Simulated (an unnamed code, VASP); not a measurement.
## AlCo: VASP beside the unnamed code

Aim: how closely do two programs agree when they are given the same cell, functional and k mesh? The cell is taken from a series of runs on this material, whose earlier steps may have relaxed, scaled, displaced or heated it; both programs get it as it stands.

Main program and level: unnamed code; plane waves, with VASP 6.6.1 beside it; PBEsol.

### Step 1. Starting point

The structure is trigonal, space group R-3m (No. 166). The conventional cell has a = 4.031 Å, b = 4.031 Å, c = 4.867 Å, α = 90.00°, β = 90.00°, γ = 120.00°. Al has 8 Co at 2.43 to 2.46 Å nearest. Nearest to Co lie 8 Al at 2.43 to 2.46 Å. Farther neighbours are not listed.

### Step 2. The unnamed code: zone-centre phonons, PBEsol

The unnamed code runs on its PAW soft_1 files.

Second derivatives magnify differences that forces hide, and they need a tight electronic threshold.

Input file input.yaml:

```yaml
crystal:
  lattice:
    - [2.8368512652, -0.0135797527, -0.0135797527]
    - [-0.0135797527, 2.8368512652, -0.0135797527]
    - [-0.0135797527, -0.0135797527, 2.8368512652]
  atoms:
    - { symbol: Al, position: [0.0, 0.0, 0.0] }
    - { symbol: Co, position: [0.5, 0.5, 0.5] }
kpoints:
  mp_grid: { grid: [16, 16, 16] }
hamiltonian:
  xc: pbesol
  pseudopotentials: { kind: paw, paw: { folder: soft_1 }, xc_functional: pbe }
scf:
  occupations: { method: methfessel_paxton, width: 0.2 }
output:
  eigenvalues: true
phonons:
  method: dfpt
```

Command:

```
> dft run input.yaml --threads 4 --pin off --max-ram 10240MiB --backend cpu --events-out ev --progress --plain --runs-dir out
```

Numbers of over 12 decimals in the logs are rounded to 6 here.

The program printed:

```text
Engine: dft, aarch64-unknown-linux-gnu
Pseudopotentials: kind: paw
Pseudopotential: Al, paw, valence charge 3, recommended cutoff 420 eV (normal), soft_1/Al.paw
Pseudopotential: Co, paw, valence charge 17, recommended cutoff 420 eV (normal), soft_1/Co.paw
Functional definition: PBEsol
  exchange = pbesol_x
  correlation = pbesol_c
Crystal: 2 atoms, lattice volume = 22.829 Å³
Basis set: ecut = 420 eV, 461 PW (Γ), exchange–correlation on 40×40×40 points (8 copies of the dense FFT grid, shifted against one another)
Bands: 14, of which v1, the nominal top of the filled ones, is band 10 counted from 1 (9 counted from 0)
Symmetry: 12 space group operations
k-points: 1098 of 4096 (irreducible under 2 space group operations, time reversal used)
Non-local potential: Al, projectors of the file, l = 0: 2, l = 1: 2, l = 2: 1
Non-local potential: Co, projectors of the file, l = 0: 3, l = 1: 2, l = 2: 3, l = 3: 1
PAW form: soft (Blöchl's): semilocal exchange-correlation on the pseudo side does not see the compensation charge
PAW frozen core: Al, regenerated for the run's functional, and the local potential with it (the file was generated under x = pbe(κ = 0.804, μ = 0.219515), c = pbe(β = 0.066725))
PAW frozen core: Co, regenerated for the run's functional, and the local potential with it (the file was generated under x = pbe(κ = 0.804, μ = 0.219515), c = pbe(β = 0.066725))
PAW one-centre angular grid: Al, 110 points (default); XC on 64 Gauss nodes
PAW one-centre angular grid: Co, 590 points (default); XC on 64 Gauss nodes
Initial density: superposition of atomic densities (chi_scale 0.1, normalization cell, long waves kept (reshape's long-wave potential 0.00 eV rms))
Initial wavefunctions: pseudopotential atomic-orbital guess
Functional: x = pbesol(κ = 0.804, μ = 0.123457), c = pbesol(β = 0.046)
SCF iter   1: F=—  HF=-5618.994032 eV  |F-HF|=—  |Δ(HF+E_count)|=         —  Δρ=7.27e-2  dr2=1.04e0  ethr=3.10e-3  ⟨swp⟩=4.0  Hψ=69658  notcnv=0
preconditioner: auto → none  [metal: Δε(μ)=0.010 eV  Ē_g=8.590 eV  σ=0.200 eV  W_gap=0.04  n_scr=6 (ndim 8)  ℏωp=26.9 eV  f_vac=0.000  D(μ)=0.95/eV (n_scr^D=6)  sad-step TF]
SCF iter   2: F=—  HF=-5618.981048 eV  |F-HF|=—  |Δ(HF+E_count)|=   1.30e-2  S|Δr|=    0.00e0  Δρ=7.79e-2  dr2=1.22e0  ethr=3.10e-3  ⟨swp⟩=1.0  Hψ=24156  notcnv=0
SCF iter   3: F=—  HF=-5618.778951 eV  |F-HF|=—  |Δ(HF+E_count)|=   2.02e-1  S|Δr|=    0.00e0  Δρ=1.29e-2  dr2=3.29e-2  ethr=3.10e-3  ⟨swp⟩=2.3  Hψ=21604  notcnv=0
SCF iter   4: F=—  HF=-5618.771795 eV  |F-HF|=—  |Δ(HF+E_count)|=   7.16e-3  S|Δr|=    0.00e0  Δρ=6.64e-4  dr2=4.96e-5  ethr=1.65e-4  ⟨swp⟩=1.2  Hψ=24222  notcnv=0  defer=13
SCF iter   5: F=—  HF=-5618.771820 eV  |F-HF|=—  |Δ(HF+E_count)|=   2.44e-5  S|Δr|=    0.00e0  Δρ=3.55e-4  dr2=1.71e-5  ethr=2.48e-7  ⟨swp⟩=2.0  Hψ=26392  notcnv=0  defer=13
SCF iter   6: F=—  HF=-5618.771818 eV  |F-HF|=—  |Δ(HF+E_count)|=   2.08e-6  S|Δr|=    0.00e0  Δρ=2.50e-5  dr2=1.11e-7  ethr=8.53e-8  ⟨swp⟩=2.3  Hψ=19762  notcnv=0  defer=13
SCF iter   7: F=—  HF=-5618.771809 eV  |F-HF|=—  |Δ(HF+E_count)|=   8.48e-6  S|Δr|=    0.00e0  Δρ=1.50e-6  dr2=1.54e-10  ethr=5.57e-10  ⟨swp⟩=1.8  Hψ=18175  notcnv=0  defer=13
SCF iter   8: F=—  HF=-5618.771809 eV  |F-HF|=—  |Δ(HF+E_count)|=  6.00e-11  S|Δr|=    0.00e0  Δρ=3.51e-7  dr2=1.88e-11  ethr=1.00e-12  ⟨swp⟩=5.5  Hψ=67258  notcnv=0
SCF iter   9: F=-5618.771809 eV  HF=-5618.771809 eV  |F-HF|=9.09e-13  |Δ(HF+E_count)|=  1.82e-12  S|Δr|=    0.00e0  Δρ=7.36e-8  dr2=8.24e-13  ethr=1.00e-12  ⟨swp⟩=4.2  Hψ=53665  notcnv=0
SCF 1 converged in 9 iterations: F = -5618.771809 eV  dr2 = 8.24e-13
  greatest PAW one-centre occupation: 1.001 electrons in one spin orbital (limit 2), on the Co atom at site 1 (counted from 0), in its partial waves of l = 1
DFPT response loops at Γ: preconditioner auto → Kerker (q_TF=auto, 2.669 Å⁻¹) (partly filled bands, converged f_vac=0.000); β = 1.00, the filter's whole step (`scf.mixing.beta` (0.50) is not read by the response loops under this deck's `scf.mixing.preconditioner`; to damp them name `kerker` or `kerker_dos`, under which they read `scf.mixing.beta`, and type it under 1.00, their step now; both keys bind the ground state too); Broyden in place of MSR1
SCF converged after 9 iterations
Stability not checked: this state was not tested for a lower state beside it, because cold or Methfessel-Paxton smearing, or corrected tetrahedra, fill the levels in a way that the test cannot read (fill_not_monotonic; see scf.lower_state_search)
Free energy (F): -5618.771809 eV
Harris-Foulkes:  -5618.771809 eV  (|F-HF|=9.09e-13)
Internal energy: -5618.773598 eV  (E = F + TS)
E sigma→0 (E₀):  -5618.772256 eV
Entropy (-TS):   0.001789 eV (0.894 meV/atom)
Fermi energy:    14.589413 eV
Step filling:    the computed levels leave a gap of 0.0031 eV = 0.0 smearing widths at the electron count; against every level under it full and every level over it empty, smearing changes F+E_penalty+E_count by +0.825 meV and its σ→0 estimate by +0.378 meV
--- Per-component energies (eV) ---
  E_band       = -281.151161
  E_kinetic    = 322.572108
  E_local      = -3475.688043  (includes V_loc(G=0)·N_el)
  E_nonlocal   = 450.036949
  E_hartree    = 1569.616952
  E_xc         = -131.472869
  E_vxc        = -150.878105  (∫ρ·V_xc dr)
  E_paw        = -2000.512883  (= ΣΔE_a)
  E_vpaw       = -566.428000  (= ΣTr[D̂ρ^β])
  E_aug_tail   = -0.000039  (compensation charges beyond the density's cutoff)
  E_ewald      = -2353.533331
  E_core_change = 0.207559  (= ΣΔE_core)
  E_smearing   = 0.001789  (= −TS)
  E_closure    = -0.000000  (closes the sum)
  Σ components = -5618.771809   (vs F -5618.771809, Δ=0.00e0)
--- Band table (eV; the first three rows and the last of 1098) ---
  k-point 0: bands = [... 6 lower, 11.5193, 13.7198, 13.7628, 13.7628, 20.5330, 20.6164, 20.6164, 23.3590]
  k-point 1: bands = [... 6 lower, 11.5404, 13.6860, 13.7216, 13.7590, 19.8406, 20.6680, 20.7206, 23.3477]
  k-point 2: bands = [... 6 lower, 11.6013, 13.5746, 13.6083, 13.7675, 18.5105, 20.9735, 21.0234, 23.3141]
  k-point 1097: bands = [... 6 lower, 10.6064, 14.3644, 14.3644, 16.8419, 16.8419, 17.0414, 18.8537, 19.9755]
--- Phonons (Γ-DFPT): 2 representative perturbations + reference, on 1098 of 4096 k-points (Σ response iterations 6) ---
  k mesh reduced under 2 symmetry operations, with k and −k counted as one. Each operation leaves every solved perturbation unchanged. A smaller set is not used because it would not reduce the number of displacements times k-points to solve
  ASR residual: 1.195e-5 → 0.000e0 eV/Å²; symmetrization residual: 1.591e-6 eV/Å²
  ASR residual per site (eV/Å²): 2.89e-6 1.20e-5
  Γ frequencies (cm⁻¹): 0.00 0.00 0.00 323.51 323.51 344.73
  non-analytic LO–TO correction: not included (Born effective charges unavailable; polar crystals: no LO–TO splitting at Γ)
```

The job ended after 19 s (4 threads of Arm Neoverse V2, shared host; peak memory 1.3 GiB).

In the SCF lines HF is the Harris–Foulkes energy and dr2 the Hartree energy of the density residual, in eV; the loop may stop once dr2 is under the threshold and the program's other checks hold. Hψ counts applications of the Hamiltonian.

### Step 3. VASP: zone-centre phonons, PBEsol

The same cell, functional, mesh and smearing now go to VASP, with its own data sets.

Lines of VASP's logs that name or quote its potential files are left out.

Input file INCAR:

```
SYSTEM = AlCo
PREC = Accurate
ENCUT = 600
EDIFF = 1E-08
NELM = 120
ISMEAR = 1
SIGMA = 0.2
LREAL = .FALSE.
ALGO = Normal
GGA = PS
NBANDS = 12
LASPH = .TRUE.
LORBIT = 11
LWAVE = .FALSE.
LCHARG = .FALSE.
ISIF = 2
IBRION = 8
GGA_COMPAT = .FALSE.
KPAR = 2
```

Input file POSCAR:

```
AlCo
1.0
    2.8368512652     -0.0135797527     -0.0135797527
   -0.0135797527      2.8368512652     -0.0135797527
   -0.0135797527     -0.0135797527      2.8368512652
Al Co
1 1
Direct
    0.0000000000      0.0000000000      0.0000000000
    0.5000000000      0.5000000000      0.5000000000
```

Input file KPOINTS:

```
Automatic mesh
0
Gamma
16 16 16
0 0 0
```

PAW data sets: Al and Co (PBE family, release 64).

Command:

```
> mpirun -np 2 vasp_std
```

The program printed:

```text
[banner, memory and clock lines left out]
running    2 mpi-ranks, on    1 nodes
 distrk:  each k-point on    1 cores,    2 groups
 distr:  one band on    1 cores,    1 groups

 POSCAR found type information on POSCAR AlCo
 POSCAR found :  2 types and       2 ions
|                                                                             |
|               ----> ADVICE to this user running VASP <----                  |
|                                                                             |
|     You enforced a specific xc type in the INCAR file but a different       |
|     [... a line on the potential file left out ...]
|     I HOPE YOU KNOW WHAT YOU ARE DOING!                                     |
|                                                                             |

 LDA part: xc-table for (Slater+PW92), standard interpolation
 POSCAR, INCAR and KPOINTS ok, starting setup
 FFT: planning ... GRIDC
 FFT: planning ... GRID_SOFT
 FFT: planning ... GRID
 WAVECAR not read
 entering main loop
       N       E                     dE             d eps       ncg     rms          rms(c)
DAV:   1     0.389515753336E+02    0.38952E+02   -0.58217E+03 10116   0.119E+03
DAV:   2    -0.132002020893E+02   -0.52152E+02   -0.48044E+02 10264   0.190E+02
DAV:   3    -0.149592830585E+02   -0.17591E+01   -0.17396E+01 12132   0.413E+01
DAV:   4    -0.149867094359E+02   -0.27426E-01   -0.27418E-01 11252   0.460E+00
DAV:   5    -0.149876020302E+02   -0.89259E-03   -0.89257E-03 12336   0.915E-01    0.134E+01
DAV:   6    -0.180102502737E+02   -0.30226E+01   -0.69253E+01 11124   0.113E+02    0.184E+01
DAV:   7    -0.131203641022E+02    0.48899E+01   -0.32185E+01 11228   0.720E+01    0.194E+00
DAV:   8    -0.130892660575E+02    0.31098E-01   -0.21275E-01 10908   0.373E+00    0.119E+00
DAV:   9    -0.130749642034E+02    0.14302E-01   -0.22330E-02 13360   0.188E+00    0.325E-01
DAV:  10    -0.130744171976E+02    0.54701E-03   -0.48185E-04 11540   0.175E-01    0.140E-01
DAV:  11    -0.130743962838E+02    0.20914E-04   -0.22016E-05 12572   0.413E-02    0.118E-02
DAV:  12    -0.130743956311E+02    0.65274E-06   -0.19136E-06 13376   0.148E-02    0.556E-03
DAV:  13    -0.130743955760E+02    0.55087E-07   -0.18273E-07 11412   0.347E-03    0.109E-03
DAV:  14    -0.130743956102E+02   -0.34264E-07   -0.55063E-09  7320   0.819E-04    0.222E-04
DAV:  15    -0.130743956198E+02   -0.95048E-08   -0.10421E-09  5876   0.336E-04
   1 F= -.13074396E+02 E0= -.13074964E+02  d E =0.170619E-02
 Linear response reoptimize wavefunctions to high precision
DAV:   1    -0.130743956202E+02   -0.49363E-09   -0.27577E-10  6504   0.165E-04
DAV:   2    -0.130743956202E+02   -0.27285E-11   -0.61711E-11  5580   0.847E-05
 Linear response DOF=           2
 Linear response progress:
  Degree of freedom:   1/  2
       N       E                     dE             d eps       ncg     rms          rms(c)
RMM:   1    -0.598616963402E-02   -0.59862E-02    0.17212E-03 59460   0.626E-01
RMM:   2    -0.569802051924E-02    0.28815E-03   -0.12255E-04 39607   0.222E-01    0.595E-02
RMM:   3    -0.568619767800E-02    0.11823E-04   -0.11211E-04 42724   0.817E-02    0.292E-02
RMM:   4    -0.576390188932E-02   -0.77704E-04   -0.43958E-05 42688   0.489E-02    0.592E-03
RMM:   5    -0.577013881392E-02   -0.62369E-05   -0.27229E-06 43910   0.123E-02    0.221E-03
RMM:   6    -0.577163274131E-02   -0.14939E-05   -0.16071E-07 40798   0.410E-03    0.135E-03
RMM:   7    -0.577176484943E-02   -0.13211E-06   -0.34039E-08 39880   0.234E-03    0.636E-04
RMM:   8    -0.577161650454E-02    0.14834E-06   -0.10428E-08 46845   0.691E-04    0.314E-04
RMM:   9    -0.577194770597E-02   -0.33120E-06   -0.71956E-10 47077   0.183E-04    0.141E-05
RMM:  10    -0.577192606830E-02    0.21638E-07   -0.70480E-11 47892   0.552E-05    0.214E-05
RMM:  11    -0.577194221584E-02   -0.16148E-07   -0.33970E-11 46755   0.191E-05    0.817E-06
RMM:  12    -0.577194152002E-02    0.69582E-09    0.53745E-12 48183   0.885E-06    0.974E-07
 first order change of Fermi-energy  -0.10831E-03
 force on displaced ion       1 direction 1 :  -7.501  -0.325  -0.325
 Linear response progress:
  Degree of freedom:   2/  2
       N       E                     dE             d eps       ncg     rms          rms(c)
RMM:   1    -0.167742908805E+00   -0.16774E+00   -0.10499E-01 39470   0.259E+00
RMM:   2    -0.167463652303E+00    0.27926E-03   -0.26102E-03 39653   0.534E-01    0.167E-01
RMM:   3    -0.167387206258E+00    0.76446E-04   -0.17461E-04 41555   0.110E-01    0.996E-02
RMM:   4    -0.167745025028E+00   -0.35782E-03   -0.22056E-04 44178   0.113E-01    0.726E-03
RMM:   5    -0.167713005667E+00    0.32019E-04   -0.51655E-06 45754   0.236E-02    0.527E-03
RMM:   6    -0.167698082912E+00    0.14923E-04   -0.34235E-07 41220   0.683E-03    0.404E-03
RMM:   7    -0.167662867821E+00    0.35215E-04   -0.11942E-07 38573   0.483E-03    0.213E-04
RMM:   8    -0.167659967728E+00    0.29001E-05   -0.21099E-08 47580   0.138E-03    0.149E-04
RMM:   9    -0.167660650350E+00   -0.68262E-06   -0.36888E-09 48491   0.346E-04    0.436E-05
RMM:  10    -0.167660855636E+00   -0.20529E-06   -0.19140E-09 49065   0.102E-04    0.146E-05
RMM:  11    -0.167660831253E+00    0.24383E-07   -0.18532E-09 49550   0.405E-05    0.257E-06
RMM:  12    -0.167660835372E+00   -0.41191E-08   -0.18267E-09 49582   0.245E-05    0.125E-06
 first order change of Fermi-energy  -0.10501E-02
 force on displaced ion       2 direction 1 :  -7.497  -0.325  -0.325
 Linear response finished
```

Hardware: 2 MPI ranks of AMD EPYC 7R13 (Zen 3), shared host.

From OUTCAR (step 3):

```text
ion  position               nearest neighbor table
   1  0.000  0.000  0.000-   2 2.43   2 2.43   2 2.46   2 2.46   2 2.46   2 2.46   2 2.46   2 2.46

  LATTYP: Found a trigonal (rhomboedric) cell.
 ALAT       =     2.8369162695
 COS(alpha) =    -0.0095504685

 Subroutine GETGRP returns: Found 12 space group operations
 (whereof 12 operations were pure point group operations)

The static configuration has the point symmetry D_3d.

 Found    417 irreducible k-points:

   k-points           NKPTS =    417   k-points in BZ     NKDIM =    417   number of bands    NBANDS=     12

   dimension x,y,z NGX =    24 NGY =   24 NGZ =   24
   dimension x,y,z NGXF=    48 NGYF=   48 NGZF=   48

   ENCUT  =  600.0 eV  44.10 Ry    6.64 a.u.   5.67  5.67  5.67*2*pi/ulx,y,z

   NELECT =      12.0000    total number of electrons

 k-points in reciprocal lattice and weights: Automatic mesh
   0.00000000  0.00000000  0.00000000       0.000
   0.06250000 -0.00000000  0.00000000       0.001
   0.12500000 -0.00000000  0.00000000       0.001
   0.18750000 -0.00000000 -0.00000000       0.001
   0.25000000 -0.00000000  0.00000000       0.001
   0.31250000 -0.00000000  0.00000000       0.001
   0.37500000 -0.00000000 -0.00000000       0.001
   0.43750000  0.00000000  0.00000000       0.001
   0.50000000 -0.00000000  0.00000000       0.001
[...]
-0.43750000  0.50000000  0.43750000       0.001
   0.50000000  0.50000000  0.50000000       0.000

 average (electrostatic) potential at core
       1 -68.7463       2 -77.4520

  Total       -0.3953761     -0.3953761     -0.3953761      0.2025718      0.2025718      0.2025718
  in kB      -27.7486089    -27.7486089    -27.7486089     14.2170607     14.2170607     14.2170607
  external PRESSURE =     -27.7486089 kB  Pullay stress =       0.0000000 kB

  energy-cutoff  :      600.00
  volume of cell :       22.83
      direct lattice vectors                 reciprocal lattice vectors
     2.836851265 -0.013579753 -0.013579753     0.352519733  0.001695597  0.001695597
    -0.013579753  2.836851265 -0.013579753     0.001695597  0.352519733  0.001695597
    -0.013579753 -0.013579753  2.836851265     0.001695597  0.001695597  0.352519733

 POSITION                                       TOTAL-FORCE (eV/Angst)
 -----------------------------------------------------------------------------------
      0.00000      0.00000      0.00000        -0.000000      0.000000      0.000000
      1.40485      1.40485      1.40485         0.000000     -0.000000      0.000000
 -----------------------------------------------------------------------------------
    total drift:                                0.000000     -0.000000     -0.000000

 Eigenvectors and eigenvalues of the dynamical matrix
 ----------------------------------------------------

   1 f  =   10.373974 THz    65.181601 2PiTHz  346.038524 cm-1    42.903290 meV
             X         Y         Z           dx          dy          dz
      0.000000  0.000000  0.000000    -0.478203   -0.478203   -0.478203
      1.404846  1.404846  1.404846     0.323505    0.323505    0.323505

   2 f  =    9.733615 THz    61.158106 2PiTHz  324.678444 cm-1    40.254978 meV
             X         Y         Z           dx          dy          dz
      0.000000  0.000000  0.000000     0.494601   -0.646767    0.152166
      1.404846  1.404846  1.404846    -0.334553    0.437479   -0.102927

   3 f  =    9.733615 THz    61.158106 2PiTHz  324.678444 cm-1    40.254978 meV
             X         Y         Z           dx          dy          dz
      0.000000  0.000000  0.000000    -0.461265   -0.197705    0.658969
      1.404846  1.404846  1.404846     0.312004    0.133729   -0.445733

   4 f/i=    0.000903 THz     0.005671 2PiTHz    0.030108 cm-1     0.003733 meV
             X         Y         Z           dx          dy          dz
      0.000000  0.000000  0.000000     0.323505    0.323505    0.323505
      1.404846  1.404846  1.404846     0.478203    0.478203    0.478203

   5 f/i=    0.001457 THz     0.009157 2PiTHz    0.048614 cm-1     0.006027 meV
             X         Y         Z           dx          dy          dz
      0.000000  0.000000  0.000000     0.012661   -0.402353    0.389692
      1.404846  1.404846  1.404846     0.018718   -0.594836    0.576118

   6 f/i=    0.001457 THz     0.009157 2PiTHz    0.048614 cm-1     0.006027 meV
             X         Y         Z           dx          dy          dz
      0.000000  0.000000  0.000000    -0.457287    0.217679    0.239608
      1.404846  1.404846  1.404846    -0.676051    0.321816    0.354235

 ELASTIC MODULI CONTR FROM IONIC RELAXATION (kBar)
 Direction    XX          YY          ZZ          XY          YZ          ZX
 --------------------------------------------------------------------------------
 XX           0.0000      0.0000      0.0000      0.0000      0.0000      0.0000
 YY           0.0000      0.0000      0.0000      0.0000      0.0000      0.0000
 ZZ           0.0000      0.0000      0.0000      0.0000      0.0000      0.0000
 XY           0.0000      0.0000      0.0000      0.0000      0.0000      0.0000
 YZ           0.0000      0.0000      0.0000      0.0000      0.0000      0.0000
 ZX           0.0000      0.0000      0.0000      0.0000      0.0000      0.0000
 --------------------------------------------------------------------------------
```

This run has no spin polarisation, so a moment on Co, if there is one, isn't seen.

### Step 4. Side by side

Known differences besides the potentials themselves: the data sets hold 20 valence electrons in the unnamed code (on its PAW soft_1 files) and 12 in VASP; the cutoff is 420 eV in the unnamed code and 600 eV in VASP; the unnamed code makes its cores anew for this functional, VASP keeps those of its PBE data sets. Total energies have different zeros and are not compared.

Compared:

```
                  quantity  unnamed  VASP  difference
optical mode 1 to 2 (cm⁻¹)   323.5  324.7     -0.36 %
     optical mode 3 (cm⁻¹)   344.7  346.0     -0.38 %
```

Modes are paired by rising frequency, not by their patterns, so a pair may set unlike modes beside each other; they are those without the splitting of longitudinal modes.

### Step 5. What came out

```
r.m.s. difference of the optical zone-centre modes, each program's sorted by frequency (zone-centre phonons, PBEsol) : 1.2 cm⁻¹
```

What this shows: The r.m.s. difference of the optical zone-centre modes, each program's sorted by frequency is 1.2 cm⁻¹ (zone-centre phonons, PBEsol). The data sets hold unlike numbers of valence electrons (20 in the unnamed code and 12 in VASP), so part of the differences may come from the potentials. Such differences can come from data sets, numerical settings and the points named under the comparisons, not from the functional's error against experiment.

[Lines on the potential files, build, host, timing and source positions are cut from VASP's logs without a mark.]

[Logs are printed without paths, hosts, clocks, repeated set-up lines and the standing remarks that a program may print on its own settings, such as how far it seeks lower states.]

[Hosts, paths, dates, database ids (printed as entryN), source tags and the programs' standing remarks are cut or masked in the printed files.]

[VASP runs that did not converge can be left out without a line of their own.]
